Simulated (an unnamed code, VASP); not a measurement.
**Cross-check of GaS between VASP and the unnamed code**

Wanted: the spread between two codes on one cell, functional and k mesh. The cell is taken from a series of runs on this material, whose earlier steps may have relaxed, scaled, displaced or heated it; both programs get it as it stands.

Main program and level: unnamed code; plane waves, with VASP 6.6.1 beside it; PBEsol.

### Step 1. The structure

It takes space group P6_3/mmc (No. 194, hexagonal). Conventional cell: a = 3.569 Å, b = 3.569 Å, c = 16.016 Å, α = 90.00°, β = 90.00°, γ = 120.00°. Ga has 3 S at 2.33 Å and 1 Ga at 2.44 Å nearest. Nearest to S lie 3 Ga at 2.33 Å. Farther neighbours and most contacts between anions are not listed.

### Step 2. The unnamed code: dielectric response, PBEsol

The unnamed code runs on its PAW soft_1 files.

The response to a field tests empty states and converges slowly with the mesh.

Contents of input.yaml:

```yaml
crystal:
  lattice:
    - [3.5692387397, 0.0, 0.0]
    - [-1.7846193699, 3.0910514208, 0.0]
    - [0.0, 0.0, 16.0160333823]
  atoms:
    - { symbol: Ga, position: [0.3333333333, 0.6666666667, 0.1739153301] }
    - { symbol: Ga, position: [0.6666666667, 0.3333333333, 0.6739153301] }
    - { symbol: Ga, position: [0.3333333333, 0.6666666667, 0.3260846699] }
    - { symbol: Ga, position: [0.6666666667, 0.3333333333, 0.8260846699] }
    - { symbol: S, position: [0.3333333333, 0.6666666667, 0.606099526] }
    - { symbol: S, position: [0.6666666667, 0.3333333333, 0.106099526] }
    - { symbol: S, position: [0.3333333333, 0.6666666667, 0.893900474] }
    - { symbol: S, position: [0.6666666667, 0.3333333333, 0.393900474] }
kpoints:
  mp_grid: { grid: [7, 7, 2] }
scf:
  occupations: { method: fixed }
hamiltonian:
  xc: pbesol
  pseudopotentials: { kind: paw, paw: { folder: soft_1 }, xc_functional: pbe }
dielectric: {}
```

Started as:

```console
> dft run input.yaml --threads 8 --pin off --max-ram 16384MiB --backend cpu --events-out ev --progress --plain --runs-dir out
```

Numbers of over 12 decimals in the logs are rounded to 6 here.

What it wrote:

```text
Engine: dft, aarch64-unknown-linux-gnu
Pseudopotentials: kind: paw
Pseudopotential: Ga, paw, valence charge 13, recommended cutoff 420 eV (normal), soft_1/Ga.paw
Pseudopotential: S, paw, valence charge 6, recommended cutoff 420 eV (normal), soft_1/S.paw
Functional definition: PBEsol
  exchange = pbesol_x
  correlation = pbesol_c
Crystal: 8 atoms, lattice volume = 176.700 Å³
Basis set: ecut = 420 eV, 3395 PW (Γ), exchange–correlation on 48×48×216 points (8 copies of the dense FFT grid, shifted against one another)
Bands: 46, of which v1, the nominal top of the filled ones, is band 38 counted from 1 (37 counted from 0)
Symmetry: 24 space group operations
k-points: 32 of 98 (irreducible under 2 space group operations, time reversal used)
Non-local potential: Ga, projectors of the file, l = 0: 2, l = 1: 2, l = 2: 3, l = 3: 1
Non-local potential: S, projectors of the file, l = 0: 2, l = 1: 2, l = 2: 1
PAW form: soft (Blöchl's): semilocal exchange-correlation on the pseudo side does not see the compensation charge
PAW frozen core: Ga, regenerated for the run's functional, and the local potential with it (the file was generated under x = pbe(κ = 0.804, μ = 0.219515), c = pbe(β = 0.066725))
PAW frozen core: S, regenerated for the run's functional, and the local potential with it (the file was generated under x = pbe(κ = 0.804, μ = 0.219515), c = pbe(β = 0.066725))
PAW one-centre angular grid: Ga, 590 points (default); XC on 64 Gauss nodes
PAW one-centre angular grid: S, 110 points (default); XC on 64 Gauss nodes
Initial density: superposition of atomic densities (chi_scale 0.1, normalization cell, long waves kept (reshape's long-wave potential 0.63 eV rms))
Initial wavefunctions: pseudopotential atomic-orbital guess
Functional: x = pbesol(κ = 0.804, μ = 0.123457), c = pbesol(β = 0.046)
SCF iter   1: F=—  HF=-18520.097949 eV  |F-HF|=—  |Δ(HF+E_count)|=         —  Δρ=5.00e-2  dr2=1.11e1  ethr=3.10e-3  ⟨swp⟩=4.9  Hψ=5112  notcnv=0  defer=184
preconditioner: auto → Resta (q_TF=auto, 2.370 Å⁻¹)  ε∞=3.8  [insulator: Δε(μ)=1.453 eV  Ē_g=14.659 eV  n_scr=54 (ndim 8)  ℏωp=24.4 eV  f_vac=0.032  ε∞_Penn≈3.8]
SCF iter   2: F=—  HF=-18517.993692 eV  |F-HF|=—  |Δ(HF+E_count)|=    2.10e0  Δρ=2.28e-2  dr2=9.15e-1  ethr=3.10e-3  ⟨swp⟩=4.0  Hψ=3495  notcnv=0  defer=140
SCF iter   3: F=—  HF=-18517.704195 eV  |F-HF|=—  |Δ(HF+E_count)|=   2.89e-1  Δρ=1.00e-2  dr2=1.69e-1  ethr=1.20e-3  ⟨swp⟩=3.0  Hψ=2811  notcnv=0  defer=186
SCF iter   4: F=—  HF=-18517.669476 eV  |F-HF|=—  |Δ(HF+E_count)|=   3.47e-2  Δρ=3.01e-3  dr2=1.30e-2  ethr=2.22e-4  ⟨swp⟩=2.8  Hψ=2689  notcnv=0  defer=192
SCF iter   5: F=—  HF=-18517.666835 eV  |F-HF|=—  |Δ(HF+E_count)|=   2.64e-3  Δρ=1.13e-3  dr2=2.76e-3  ethr=1.71e-5  ⟨swp⟩=2.0  Hψ=2634  notcnv=0  defer=192
SCF iter   6: F=—  HF=-18517.668981 eV  |F-HF|=—  |Δ(HF+E_count)|=   2.15e-3  Δρ=3.07e-4  dr2=2.21e-4  ethr=3.64e-6  ⟨swp⟩=2.1  Hψ=2459  notcnv=0  defer=192
SCF iter   7: F=—  HF=-18517.669313 eV  |F-HF|=—  |Δ(HF+E_count)|=   3.32e-4  Δρ=6.76e-5  dr2=1.17e-5  ethr=2.91e-7  ⟨swp⟩=2.0  Hψ=1900  notcnv=0  defer=186
SCF iter   8: F=—  HF=-18517.669350 eV  |F-HF|=—  |Δ(HF+E_count)|=   3.66e-5  Δρ=1.58e-5  dr2=4.73e-7  ethr=1.54e-8  ⟨swp⟩=2.0  Hψ=1927  notcnv=0  defer=136
SCF iter   9: F=—  HF=-18517.669351 eV  |F-HF|=—  |Δ(HF+E_count)|=   9.87e-7  Δρ=3.75e-6  dr2=2.95e-8  ethr=6.22e-10  ⟨swp⟩=2.9  Hψ=3040  notcnv=0  defer=124
SCF iter  10: F=—  HF=-18517.669351 eV  |F-HF|=—  |Δ(HF+E_count)|=   8.54e-8  Δρ=8.85e-7  dr2=2.48e-9  ethr=3.88e-11  ⟨swp⟩=3.0  Hψ=2852  notcnv=0  defer=124
SCF iter  11: F=—  HF=-18517.669351 eV  |F-HF|=—  |Δ(HF+E_count)|=  7.46e-10  Δρ=2.34e-7  dr2=1.27e-10  ethr=3.26e-12  ⟨swp⟩=3.0  Hψ=2810  notcnv=0  defer=124
SCF iter  12: F=-18517.669351 eV  HF=-18517.669351 eV  |F-HF|=1.09e-11  |Δ(HF+E_count)|=  4.73e-11  Δρ=7.74e-8  dr2=2.39e-11  ethr=1.00e-12  ⟨swp⟩=12.0  Hψ=5959  notcnv=0
SCF 1 converged in 12 iterations: F = -18517.669351 eV  dr2 = 2.39e-11
  greatest PAW one-centre occupation: 0.995 electrons in one spin orbital (limit 2), on the Ga atom at site 3 (counted from 0), in its partial waves of l = 2
NSCF: frozen V_eff on 6 k-points
DFPT response loops at Γ: preconditioner auto → Resta (q_TF=auto, 2.370 Å⁻¹)  ε∞=5.9 (no band partly filled); β = 1.00, the filter's whole step (`scf.mixing.beta` (0.50) is not read by the response loops at its default; to damp them type it under 1.00, their step now; it binds the ground state too); Broyden in place of MSR1
── the response to a field inside a basis, on 8×8×2 k-points: an SCF that follows is theirs, and a resumed run solves both again ──
Bands: 39, of which v1, the nominal top of the filled ones, is band 38 counted from 1 (37 counted from 0)
k-points: 20 of 128 (irreducible under 8 space group operations)
Initial density: handed on by an earlier stage of this run
Initial wavefunctions: pseudopotential atomic-orbital guess (no wavefunctions were taken with the density)
Eigensolver: Dense (20 Hₖ)
SCF iter   1: F=—  HF=-18517.429563 eV  |F-HF|=—  |Δ(HF+E_count)|=         —  Δρ=4.77e-4  dr2=1.64e-4  ethr=1.00e-1
preconditioner: auto → Resta (q_TF=auto, 2.370 Å⁻¹)  ε∞=4.6  [insulator: Δε(μ)=1.956 eV  Ē_g=12.784 eV  n_scr=54 (ndim 8)  ℏωp=24.4 eV  f_vac=0.067  ε∞_Penn≈4.6]
SCF iter   2: F=—  HF=-18517.429587 eV  |F-HF|=—  |Δ(HF+E_count)|=   2.45e-5  Δρ=2.45e-4  dr2=4.77e-5  ethr=2.16e-7
SCF iter   3: F=—  HF=-18517.429605 eV  |F-HF|=—  |Δ(HF+E_count)|=   1.73e-5  Δρ=8.65e-5  dr2=8.88e-6  ethr=6.28e-8
SCF iter   4: F=—  HF=-18517.429602 eV  |F-HF|=—  |Δ(HF+E_count)|=   3.07e-6  Δρ=1.63e-5  dr2=6.36e-7  ethr=1.17e-8
SCF iter   5: F=-18517.429602 eV  HF=-18517.429602 eV  |F-HF|=3.09e-8  |Δ(HF+E_count)|=   3.89e-7  Δρ=5.25e-6  dr2=7.96e-8  ethr=8.37e-10
SCF 1 converged in 5 iterations: F = -18517.429602 eV  dr2 = 7.96e-8
  greatest PAW one-centre occupation: 0.994 electrons in one spin orbital (limit 2), on the Ga atom at site 0 (counted from 0), in its partial waves of l = 2
DFPT response loops at Γ: preconditioner auto → Resta (q_TF=auto, 2.370 Å⁻¹)  ε∞=5.5 (no band partly filled); β = 1.00, the filter's whole step (`scf.mixing.beta` (0.50) is not read by the response loops at its default; to damp them type it under 1.00, their step now; it binds the ground state too); Broyden in place of MSR1
SCF converged after 12 iterations
Free energy (F): -18517.669351 eV
Harris-Foulkes:  -18517.669351 eV  (|F-HF|=1.09e-11)
Internal energy: -18517.669351 eV  (E = F + TS)
E sigma→0 (E₀):  -18517.669351 eV
Fermi energy:    5.753459 eV
--- Per-component energies (eV) ---
  E_band       = -347.110459
  E_kinetic    = 868.391172
  E_local      = -8473.041509  (includes V_loc(G=0)·N_el)
  E_nonlocal   = -229.212794
  E_hartree    = 4853.463818
  E_xc         = -602.371078
  E_vxc        = -553.154647  (∫ρ·V_xc dr)
  E_paw        = -10177.419419  (= ΣΔE_a)
  E_vpaw       = -1667.019250  (= ΣTr[D̂ρ^β])
  E_aug_tail   = -0.000814  (compensation charges beyond the density's cutoff)
  E_ewald      = -4761.178441
  E_core_change = 3.699714  (= ΣΔE_core)
  E_smearing   = -0.000000  (= −TS)
  E_closure    = -0.000000  (closes the sum)
  Σ components = -18517.669351   (vs F -18517.669351, Δ=0.00e0)
--- Band table (eV; the first three rows and the last of 32) ---
  k-point 0: bands = [... 34 lower, 4.5420, 4.5420, 4.5679, 5.7535, 7.6391, 8.2223, 8.8086, 8.9280, ... 4 higher]
  k-point 1: bands = [... 34 lower, 4.5204, 4.5204, 5.1564, 5.1564, 7.9901, 7.9901, 8.8615, 8.8615, ... 4 higher]
  k-point 2: bands = [... 34 lower, 4.1940, 4.2687, 4.8569, 5.6717, 8.5953, 8.9333, 9.2029, 9.3774, ... 4 higher]
  k-point 31: bands = [... 34 lower, 3.3098, 3.3098, 4.6426, 4.6426, 8.4110, 8.4110, 8.9637, 8.9637, ... 4 higher]
--- Dielectric response (ions clamped): 3 representative field directions + reference, inside a basis on a mesh of 128 k-points (Σ response iterations 21) ---
  ε∞ (high-frequency dielectric tensor):
        6.899713    -0.000000     0.000000
       -0.000000     6.899713     0.000000
        0.000000     0.000000     4.821871
  Born effective charges Z* (e; rows j = field, columns β = displacement):
    site 0:
         2.23313   -0.00000    0.00000
        -0.00000    2.23313    0.00000
         0.00000    0.00000    0.85906
    site 1:
         2.23313   -0.00000    0.00000
        -0.00000    2.23313    0.00000
         0.00000    0.00000    0.85906
    site 2:
         2.23313   -0.00000    0.00000
        -0.00000    2.23313    0.00000
         0.00000    0.00000    0.85906
    site 3:
         2.23313   -0.00000    0.00000
        -0.00000    2.23313    0.00000
         0.00000    0.00000    0.85906
    site 4:
        -2.23313    0.00000    0.00000
         0.00000   -2.23313   -0.00000
         0.00000   -0.00000   -0.85906
    site 5:
        -2.23313    0.00000   -0.00000
         0.00000   -2.23313   -0.00000
        -0.00000   -0.00000   -0.85906
    site 6:
        -2.23313    0.00000   -0.00000
         0.00000   -2.23313   -0.00000
        -0.00000   -0.00000   -0.85906
    site 7:
        -2.23313    0.00000    0.00000
         0.00000   -2.23313   -0.00000
         0.00000   -0.00000   -0.85906
  Z* charge neutrality: 5.531e-2 e pre-enforcement
  solved inside a basis spanned on kpoints, on 8×8×2 k-points, its susceptibility summed on 16×16×4: ε∞ is read to err by 3.7e-2, Z* by 3.2e-2 e (field_mesh: kpoints solves on kpoints); Z* is corrected for what the basis lacks
```

The job ended after 49 s (8 threads of Arm Neoverse V1, shared host; peak memory 1.5 GiB).

The column dr2 measures how far the density is from self-consistency, as an energy; F and HF (Harris–Foulkes) agree once it is small.

(Part 1 of 2 ends here.)

[Lines on the potential files, build, host, timing and source positions are cut from VASP's logs without a mark.]

[Logs are printed without paths, hosts, clocks, repeated set-up lines and the standing remarks that a program may print on its own settings, such as how far it seeks lower states.]

[Hosts, paths, dates, database ids (printed as entryN), source tags and the programs' standing remarks are cut or masked in the printed files.]

[VASP runs that did not converge can be left out without a line of their own.]
